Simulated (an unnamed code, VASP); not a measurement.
# Cross-check of ZrO2 between VASP and the unnamed code

One calculation is typed for both programs; each brings its own data sets and cutoff. How far apart do they land?

Method: plane waves, with VASP 6.6.1 beside it; relaxation of cell and atoms at r2SCAN, in the unnamed code.

## (1) The starting structure

The structure is cubic, space group Fm-3m (No. 225). Conventional cell: a = 5.090 Å, b = 5.090 Å, c = 5.090 Å, α = 90.00°, β = 90.00°, γ = 90.00°. Nearest to Zr lie 8 O at 2.20 Å. Nearest to O lie 4 Zr at 2.20 Å. Farther neighbours and most contacts between anions are not listed.

## (2) VASP: relaxation of cell and atoms, r2SCAN

The relaxed volume is the usual yardstick between codes: its relative difference is about their pressure difference at one cell divided by the bulk modulus.

Lines of VASP's logs that name or quote its potential files are left out.

INCAR reads:

```
SYSTEM = ZrO2
PREC = Accurate
ENCUT = 560
EDIFF = 1E-06
NELM = 100
ISMEAR = -1
SIGMA = 0.05
LREAL = .FALSE.
ALGO = Normal
METAGGA = R2SCAN
LASPH = .TRUE.
NBANDS = 18
LORBIT = 11
LWAVE = .FALSE.
LCHARG = .FALSE.
KPAR = 2
IBRION = 2
NSW = 60
ISIF = 3
EDIFFG = -0.01
```

POSCAR reads:

```
ZrO2
1.0
    0.0000000000      2.5450000000      2.5450000000
    2.5450000000      0.0000000000      2.5450000000
    2.5450000000      2.5450000000      0.0000000000
Zr O
1 2
Direct
    0.0000000000      0.0000000000      0.0000000000
    0.2500000000      0.2500000000      0.2500000000
    0.7500000000      0.7500000000      0.7500000000
```

KPOINTS reads:

```
Automatic mesh
0
Gamma
8 8 8
0 0 0
```

PAW data sets: Zr_sv and O (PBE family, release 64).

Launch:

```console
$ mpirun -np 2 vasp_std
```

Numbers of over 12 decimals in the logs are rounded to 6 here.

The program printed:

```text
[banner, memory and clock lines left out]
running    2 mpi-ranks, on    1 nodes
 distrk:  each k-point on    1 cores,    2 groups
 distr:  one band on    1 cores,    1 groups

 POSCAR found type information on POSCAR ZrO
 POSCAR found :  2 types and       3 ions
|                                                                             |
|               ----> ADVICE to this user running VASP <----                  |
|                                                                             |
|     You enforced a specific xc type in the INCAR file but a different       |
|     [... a line on the potential file left out ...]
|     I HOPE YOU KNOW WHAT YOU ARE DOING!                                     |
|                                                                             |

 LDA part: xc-table for (None), standard interpolation
 POSCAR, INCAR and KPOINTS ok, starting setup
 FFT: planning ... GRIDC
 FFT: planning ... GRID_SOFT
 FFT: planning ... GRID
 WAVECAR not read
 entering main loop
       N       E                     dE             d eps       ncg     rms          rms(c)
DAV:   1     0.172474929667E+03    0.17247E+03   -0.15297E+04  1044   0.147E+03
DAV:   2    -0.511462036213E+02   -0.22362E+03   -0.21776E+03  1274   0.381E+02
DAV:   3    -0.615371809964E+02   -0.10391E+02   -0.10349E+02  1518   0.767E+01
DAV:   4    -0.618829914850E+02   -0.34581E+00   -0.34541E+00  1492   0.108E+01
DAV:   5    -0.618883567869E+02   -0.53653E-02   -0.53645E-02  1372   0.126E+00    0.249E+01
DAV:   6    -0.456609864793E+02    0.16227E+02   -0.15123E+01  1286   0.386E+01    0.695E+00
DAV:   7    -0.458297950700E+02   -0.16881E+00   -0.14028E+00  1262   0.960E+00    0.455E+00
DAV:   8    -0.458840607279E+02   -0.54266E-01   -0.52868E-01  1100   0.561E+00    0.152E+00
DAV:   9    -0.458575323503E+02    0.26528E-01   -0.15462E-01  1108   0.289E+00    0.574E-01
DAV:  10    -0.458579563441E+02   -0.42399E-03   -0.13219E-02  1072   0.115E+00    0.469E-01
DAV:  11    -0.458578695142E+02    0.86830E-04   -0.48995E-03  1114   0.590E-01    0.855E-02
DAV:  12    -0.458577719763E+02    0.97538E-04   -0.50038E-04  1232   0.192E-01    0.583E-02
DAV:  13    -0.458577677055E+02    0.42708E-05   -0.36078E-05  1178   0.548E-02    0.258E-03
DAV:  14    -0.458577675654E+02    0.14015E-06   -0.85236E-07   808   0.675E-03
   1 F= -.45857768E+02 E0= -.45857768E+02  d E =-.458578E+02
 curvature:   0.00 expect dE= 0.000E+00 dE for cont linesearch  0.000E+00
 trial: gam= 0.00000 g(F)=  0.231E-48 g(S)=  0.516E-04 ort = 0.000E+00 (trialstep = 0.100E+01)
 search vector abs. value=  0.516E-04
 bond charge predicted
       N       E                     dE             d eps       ncg     rms          rms(c)
DAV:   1    -0.458580743019E+02   -0.30660E-03   -0.11439E-02  1110   0.105E+00    0.199E-01
DAV:   2    -0.458578156901E+02    0.25861E-03   -0.97044E-04  1208   0.260E-01    0.795E-02
DAV:   3    -0.458577547440E+02    0.60946E-04   -0.15156E-04  1340   0.109E-01    0.145E-02
DAV:   4    -0.458577520352E+02    0.27088E-05   -0.28334E-05  1720   0.386E-02    0.151E-02
DAV:   5    -0.458577525295E+02   -0.49434E-06   -0.13762E-06   822   0.892E-03
   2 F= -.45857753E+02 E0= -.45857753E+02  d E =0.150358E-04
 trial-energy change:    0.000015  1 .order    0.000007   -0.000052    0.000066
 step:   0.3493(harm=  0.4369)  dis= 0.00000  next Energy=   -45.857776 (dE=-0.869E-05)
 bond charge predicted
       N       E                     dE             d eps       ncg     rms          rms(c)
DAV:   1    -0.458579135674E+02   -0.16153E-03   -0.49603E-03  1112   0.690E-01    0.130E-01
DAV:   2    -0.458578006926E+02    0.11287E-03   -0.42395E-04  1230   0.170E-01    0.521E-02
DAV:   3    -0.458577735057E+02    0.27187E-04   -0.65955E-05  1338   0.717E-02    0.961E-03
DAV:   4    -0.458577734613E+02    0.44397E-07   -0.12017E-05  1710   0.252E-02    0.991E-03
DAV:   5    -0.458577753707E+02   -0.19094E-05   -0.54965E-07   602   0.594E-03    0.351E-03
DAV:   6    -0.458577769262E+02   -0.15555E-05   -0.14729E-06   924   0.591E-03    0.937E-04
DAV:   7    -0.458577769142E+02    0.11987E-07   -0.10282E-07   528   0.237E-03
   3 F= -.45857777E+02 E0= -.45857777E+02  d E =-.934886E-05
 curvature:  -0.21 expect dE=-0.488E-07 dE for cont linesearch -0.488E-07
 trial: gam=-0.06217 g(F)=  0.760E-50 g(S)=  0.229E-06 ort = 0.344E-05 (trialstep = 0.870E+00)
 search vector abs. value=  0.112E-08
 reached required accuracy - stopping structural energy minimisation
```

Parts of OUTCAR (step 2):

```text
ion  position               nearest neighbor table
   1  0.000  0.000  0.000-   3 2.20   3 2.20   3 2.20   2 2.20   3 2.20   2 2.20   2 2.20   2 2.20

  LATTYP: Found a face centered cubic cell.
 ALAT       =     5.0900000000

 Subroutine GETGRP returns: Found 48 space group operations
 (whereof 48 operations were pure point group operations)

The static configuration has the point symmetry O_h .

 Found     29 irreducible k-points:

   k-points           NKPTS =     29   k-points in BZ     NKDIM =     29   number of bands    NBANDS=     18

   dimension x,y,z NGX =    28 NGY =   28 NGZ =   28
   dimension x,y,z NGXF=    56 NGYF=   56 NGZF=   56

   ENCUT  =  560.0 eV  41.16 Ry    6.42 a.u.   6.94  6.94  6.94*2*pi/ulx,y,z

   NELECT =      24.0000    total number of electrons

 k-points in reciprocal lattice and weights: Automatic mesh
   0.00000000  0.00000000  0.00000000       0.002
   0.12500000  0.00000000  0.00000000       0.016
   0.25000000  0.00000000  0.00000000       0.016
   0.37500000  0.00000000  0.00000000       0.016
   0.50000000  0.00000000  0.00000000       0.008
   0.12500000  0.12500000  0.00000000       0.012
   0.25000000  0.12500000  0.00000000       0.047
   0.37500000  0.12500000  0.00000000       0.047
   0.50000000  0.12500000  0.00000000       0.047
[...]
-0.37500000  0.50000000  0.12500000       0.023
  -0.25000000  0.50000000  0.25000000       0.012

 average (electrostatic) potential at core
       1 -81.2593       2 -70.1799       3 -70.1799

 E-fermi :   7.8834

 k-point     1 :       0.0000    0.0000    0.0000
  band No.  band energies     occupation
    ...
      8       1.5928      2.00000
      9       1.5928      2.00000
     10       6.3591      2.00000
     11       6.3591      2.00000
     12       6.3591      2.00000
     13      10.7775      0.00000
     14      10.7775      0.00000
     15      14.0808      0.00000
     16      16.8736      0.00000
     17      16.8736      0.00000
    ...

 k-point     2 :       0.1250    0.0000    0.0000
  band No.  band energies     occupation
    ...
      8       1.7460      2.00000
      9       2.0135      2.00000
     10       5.9942      2.00000
     11       6.0927      2.00000
     12       6.0927      2.00000
     13      11.0490      0.00000
     14      11.0490      0.00000
     15      14.5364      0.00000
     16      16.3498      0.00000
     17      16.6382      0.00000
    ...

 k-point     3 :       0.2500    0.0000    0.0000
  band No.  band energies     occupation
    ...
      8       2.1242      2.00000
      9       3.0084      2.00000
     10       5.2593      2.00000
     11       5.6072      2.00000
     12       5.6072      2.00000
     13      11.4466      0.00000
     14      11.4466      0.00000
     15      14.2442      0.00000
     16      16.2001      0.00000
     17      16.2001      0.00000
    ...

  Total        0.0021784      0.0021784      0.0021784      0.0000000     -0.0000000      0.0000000
  in kB        0.1058058      0.1058058      0.1058058      0.0000000     -0.0000000      0.0000000
  external PRESSURE =       0.1058058 kB  Pullay stress =       0.0000000 kB

  energy-cutoff  :      560.00
  volume of cell :       32.99
      direct lattice vectors                 reciprocal lattice vectors
    -0.000000000  2.545467497  2.545467497    -0.196427572  0.196427572  0.196427572
     2.545467497  0.000000000  2.545467497     0.196427572 -0.196427572  0.196427572
     2.545467497  2.545467497  0.000000000     0.196427572  0.196427572 -0.196427572

 POSITION                                       TOTAL-FORCE (eV/Angst)
 -----------------------------------------------------------------------------------
      0.00000      0.00000      0.00000        -0.000000     -0.000000     -0.000000
      1.27273      1.27273      1.27273        -0.000000      0.000000     -0.000000
      3.81820      3.81820      3.81820         0.000000      0.000000      0.000000
 -----------------------------------------------------------------------------------
    total drift:                                0.000000      0.000000      0.000000

  FREE ENERGIE OF THE ION-ELECTRON SYSTEM (eV)
  ---------------------------------------------------
  free  energy   TOTEN  =       -45.8577769142 eV

  energy  without entropy=      -45.8577769142  energy(sigma->0) =      -45.85777691

 reached required accuracy - stopping structural energy minimisation

 total charge
# of ion       s       p       d       tot
------------------------------------------
    1        2.161   6.051   1.235   9.447
    2        1.567   3.570   0.000   5.137
    3        1.567   3.570   0.000   5.137
--------------------------------------------------
tot          5.295  13.191   1.235  19.722

[... 3 further parts left out ...]
```

The run keeps the 48 symmetry operations of its start, so it cannot find a distortion of lower symmetry.

## (3) the unnamed code: relaxation of cell and atoms, r2SCAN

The unnamed code runs on its default PAW (the set named soft_2) files.

The same cell, functional, mesh and smearing now go to the unnamed code, which takes its cutoff from its data sets.

input.yaml reads:

```yaml
crystal:
  lattice:
    - [0.0, 2.545, 2.545]
    - [2.545, 0.0, 2.545]
    - [2.545, 2.545, 0.0]
  atoms:
    - { symbol: Zr, position: [0.0, 0.0, 0.0] }
    - { symbol: O, position: [0.25, 0.25, 0.25] }
    - { symbol: O, position: [0.75, 0.75, 0.75] }
hamiltonian:
  xc: r2scan
  pseudopotentials: { kind: paw }
kpoints:
  mp_grid: { grid: [8, 8, 8] }
scf:
  occupations: { method: fermi_dirac, width: 0.05 }
relax:
  f_tol: 0.01
  max_steps: 60
  cell: { stress_tol: 0.05 }
output:
  forces: true
  stress: true
  write_density: true
  write_potential: true
  elf: true
  volumetric_format: npy
```

Launch:

```console
$ dft run input.yaml --threads 4 --pin off --max-ram 9216MiB --backend cpu --events-out ev --progress --plain --runs-dir out
```

The program printed:

```text
Engine: dft, aarch64-unknown-linux-gnu
Pseudopotentials: kind: paw
Pseudopotential: Zr, paw, valence charge 12, recommended cutoff 500 eV (meta_gga), Zr.paw
Pseudopotential: O, paw, valence charge 6, recommended cutoff 500 eV (meta_gga), O.paw
Functional definition: r2SCAN
  parameter k0 = 0.174
  parameter k1 = 0.065
  parameter a1 = 4.9479
  exchange = r2scan_x(k0 = k0, k1 = k1, a1 = a1)
  correlation = r2scan_c
Crystal: 3 atoms, lattice volume = 32.968 Å³
Basis set: ecut = 500 eV, 869 PW (Γ), exchange–correlation on 108×108×108 points (64 copies of the dense FFT grid, shifted against one another)
Bands: 16, of which v1, the nominal top of the filled ones, is band 12 counted from 1 (11 counted from 0)
Symmetry: 48 space group operations
Space group: Fm-3m (ITA 225), of the structure as read, at distance tolerance 3.2e-5 Å
k-points: 29 of 512
Non-local potential: Zr, projectors of the file, l = 0: 3, l = 1: 2, l = 2: 2, l = 3: 2
Non-local potential: O, projectors of the file, l = 0: 2, l = 1: 2, l = 2: 1
PAW form: soft (Blöchl's): semilocal exchange-correlation on the pseudo side does not see the compensation charge
PAW frozen core: Zr, regenerated for the run's functional (the file was generated under x = pbe(κ = 0.804, μ = 0.219515), c = pbe(β = 0.066725))
PAW frozen core: O, regenerated for the run's functional (the file was generated under x = pbe(κ = 0.804, μ = 0.219515), c = pbe(β = 0.066725))
PAW one-centre angular grid: Zr, 590 points (default); XC on 160 Gauss nodes
PAW one-centre angular grid: O, 302 points (default); XC on 160 Gauss nodes
Initial density: superposition of atomic densities (neutral atoms: chi_scale 0, normalization atom), corrected by the library's trained network
Initial wavefunctions: pseudopotential atomic-orbital guess
Functional: x = r2scan, c = r2scan; τ floored in thin density (d = 2e-4 eV/Å³)
SCF iter   1: F=—  HF=-5337.993707 eV  |F-HF|=—  |Δ(HF+E_count)|=         —  Δρ=1.64e-2  dr2=1.08e-1  dr2_τ=1.94e-1  ethr=1.77e-3  ⟨swp⟩=5.9  Hψ=2301  notcnv=0
preconditioner: auto → none  [insulator: Δε(μ)=4.235 eV  Ē_g=18.386 eV  σ=0.050 eV  W_gap=1.00  n_scr=14 (ndim 8)  ℏωp=30.3 eV  f_vac=0.025  D(μ)=0.00/eV (n_scr^D=0)  ε∞_Penn≈3.7]
SCF iter   2: F=—  HF=-5338.065461 eV  |F-HF|=—  |Δ(HF+E_count)|=   7.18e-2  Δρ=1.22e-2  dr2=2.76e-2  dr2_τ=1.03e-2  ethr=4.51e-4  ⟨swp⟩=2.7  Hψ=1063  notcnv=0
SCF iter   3: F=—  HF=-5338.059038 eV  |F-HF|=—  |Δ(HF+E_count)|=   6.42e-3  Δρ=3.33e-3  dr2=1.61e-3  dr2_τ=2.25e-4  ethr=1.15e-4  ⟨swp⟩=2.0  Hψ=779  notcnv=0
SCF iter   4: F=—  HF=-5338.059371 eV  |F-HF|=—  |Δ(HF+E_count)|=   3.33e-4  Δρ=7.90e-4  dr2=7.97e-5  dr2_τ=1.99e-5  ethr=6.71e-6  ⟨swp⟩=3.0  Hψ=827  notcnv=0
SCF iter   5: F=—  HF=-5338.059381 eV  |F-HF|=—  |Δ(HF+E_count)|=   9.68e-6  Δρ=8.95e-5  dr2=6.92e-7  dr2_τ=2.16e-7  ethr=3.32e-7  ⟨swp⟩=2.0  Hψ=641  notcnv=0
SCF iter   6: F=-5338.059382 eV  HF=-5338.059382 eV  |F-HF|=8.66e-9  |Δ(HF+E_count)|=   1.19e-6  Δρ=1.31e-5  dr2=1.68e-8  dr2_τ=7.70e-9  ethr=4.17e-10  ⟨swp⟩=8.7  Hψ=2968  notcnv=0
SCF 1 converged in 6 iterations: F = -5338.059382 eV  dr2 = 1.68e-8
  greatest PAW one-centre occupation: 0.990 electrons in one spin orbital (limit 2), on the Zr atom at site 0 (counted from 0), in its partial waves of l = 1
relax step   1: F+E_penalty+E_count = -5338.05938208 eV  Δ(F+E_penalty+E_count) = +0.000e0 eV  max|allowed force component| = 1.927e-18 eV/Å  Δτ_max = 0.0000 Å  P = -0.101 GPa  Ω = 32.968 Å³  (6 SCF iters, dr2 threshold 1.00e-7 eV, accepted)
[...]
relax step   2: F+E_penalty+E_count = -5338.05939967 eV  Δ(F+E_penalty+E_count) = -1.759e-5 eV  max|allowed force component| = 3.084e-18 eV/Å  Δτ_max = 0.0000 Å  P = +0.021 GPa  Ω = 32.952 Å³  energy of the carried Pulay correction = +1.365e-5 eV  (4 SCF iters, dr2 threshold 2.56e-8 eV, accepted)
[...]
relax step   3: F+E_penalty+E_count = -5338.05939968 eV  Δ(F+E_penalty+E_count) = -1.124e-9 eV  max|allowed force component| = 1.927e-18 eV/Å  Δτ_max = 0.0000 Å  P = +0.021 GPa  Ω = 32.952 Å³  stress off target by 2.10e-2 GPa  SCF on the basis re-selected at this cell (its energy is not comparable with the rows above)  (4 SCF iters)
basis re-selected at this cell: Δ(F+E_penalty+E_count) = -1.124e-9 eV, ΔP = -0.000 GPa vs the last step (what re-selecting the basis moved, of the pressure what is left beyond the Pulay correction that the steps carried, after the strain that the cell walked since its last selection, with what the two solves' SCF thresholds leave and, on support functions, any second-order correction that the steps lacked; it is no m [...]
SCF converged after 4 iterations
Free energy (F): -5338.059400 eV
Harris-Foulkes:  -5338.059400 eV  (|F-HF|=5.46e-12)
Internal energy: -5338.059400 eV  (E = F + TS)
E sigma→0 (E₀):  -5338.059400 eV
Fermi energy:    13.807130 eV
--- Per-component energies (eV) ---
  E_band       = -80.332666
  E_kinetic    = 689.430374
  E_local      = -1139.349722  (includes V_loc(G=0)·N_el)
  E_nonlocal   = 169.276962
  E_hartree    = 376.836269
  E_xc         = -305.742202
  E_vxc        = -426.452583  (∫ρ·V_xc dr)
  E_paw        = -3289.493099  (= ΣΔE_a)
  E_vpaw       = -152.709048  (= ΣTr[D̂ρ^β])
  E_aug_tail   = 0.001927  (compensation charges beyond the density's cutoff)
  E_vtau       = 25.796872  (kinetic-family band-sum trace: ∫τ·v_τ [+ j·A + Jᵃ·Aᵃ] dr)
  E_ewald      = -1838.791286
  E_core_change = -0.228623  (= ΣΔE_core)
  E_smearing   = -0.000000  (= −TS)
  E_closure    = 0.000000  (closes the sum)
  Σ components = -5338.059400   (vs F -5338.059400, Δ=0.00e0)
--- Forces (eV/Å), atoms counted from 1 ---
  atom   1  Zr    -0.00000000    -0.00000000     0.00000000
  atom   2  O      0.00000000     0.00000000     0.00000000
  atom   3  O      0.00000000     0.00000000     0.00000000
  max |Σ_I F_I| component: 4.63e-18 eV/Å
--- Stress (GPa, compression-positive) ---
        0.020953       0.000000      -0.000000
        0.000000       0.020953       0.000000
       -0.000000      -0.000000       0.020953
  P = ⅓ Tr σ = 0.0210 GPa (0.210 kbar)
--- Band table (eV; the first three rows and the last of 29) ---
  k-point 0: bands = [... 8 lower, 6.5277, 11.2966, 11.2966, 11.2966, 15.7326, 15.7326, 19.0354, 21.8166]
  k-point 1: bands = [... 8 lower, 6.9493, 10.9329, 11.0311, 11.0311, 16.0026, 16.0026, 19.4894, 21.2948]
  k-point 2: bands = [... 8 lower, 7.9456, 10.2006, 10.5466, 10.5466, 16.3979, 16.3979, 19.1924, 21.1450]
  k-point 28: bands = [... 8 lower, 9.4244, 9.4244, 10.4679, 11.6331, 16.7604, 16.9491, 18.6814, 18.6814]
--- Relaxed structure (2 steps of the walk, 2 accepted, 1 SCFs on fresh bases) ---
  F+E_penalty+E_count = -5338.05939968 eV   max|allowed force component| = 1.927e-18 eV/Å   (the final SCF, on the basis selected at the relaxed cell)
  cell:  # Å, volume = 32.9523 Å³
    - [0, 2.544595, 2.544595]
    - [2.544595, 0, 2.544595]
    - [2.544595, 2.544595, 0]
  atoms:
    - { symbol: Zr, position: [0, 0, 0] }
    - { symbol: O, position: [0.25, 0.25, 0.25] }
    - { symbol: O, position: [0.75, 0.75, 0.75] }
```

Wall time 2.1 s (4 threads of Arm Neoverse V2, shared host); peak memory 0.41 GiB; 7 s of CPU time.

## (4) Comparison

Known differences besides the potentials themselves: VASP keeps PBE cores, the unnamed code makes them for the functional; both relaxations stop at a tolerance, which leaves soft axes loose, and VASP keeps its plane-wave basis; the cutoff is 500 eV in the unnamed code and 560 eV in VASP; the unnamed code adds a Pulay correction to the stress that steers its cell, VASP none. Total energies have different zeros and are not compared.

The two programs side by side:

```csv
quantity,unnamed code,VASP,difference
volume (Å³),32.95,32.99,-0.10 %
"edge a after relaxation, in the typed setting (Å)",3.599,3.600,-0.03 %
```

The walks stopped with 0.02 GPa left in the unnamed code and 0.01 GPa in VASP; each walk ends within a tolerance, so the volume difference is uncertain by about these residues over the bulk modulus, most in soft cells.

## (5) Outcome

* difference in volume (relaxation of cell and atoms, r2SCAN): -0.10 %

What this shows: The difference in volume is -0.10 % (relaxation of cell and atoms, r2SCAN), within the 1.2 % picked in this series as the mark of a large difference, as far as the stopping tolerances let one tell. How closely two codes agree says nothing of how well the functional describes the real material.

[Lines on the potential files, build, host, timing and source positions are cut from VASP's logs without a mark.]

[Logs are printed without paths, hosts, clocks, repeated set-up lines and the standing remarks that a program may print on its own settings, such as how far it seeks lower states.]

[Hosts, paths, dates, database ids (printed as entryN), source tags and the programs' standing remarks are cut or masked in the printed files.]
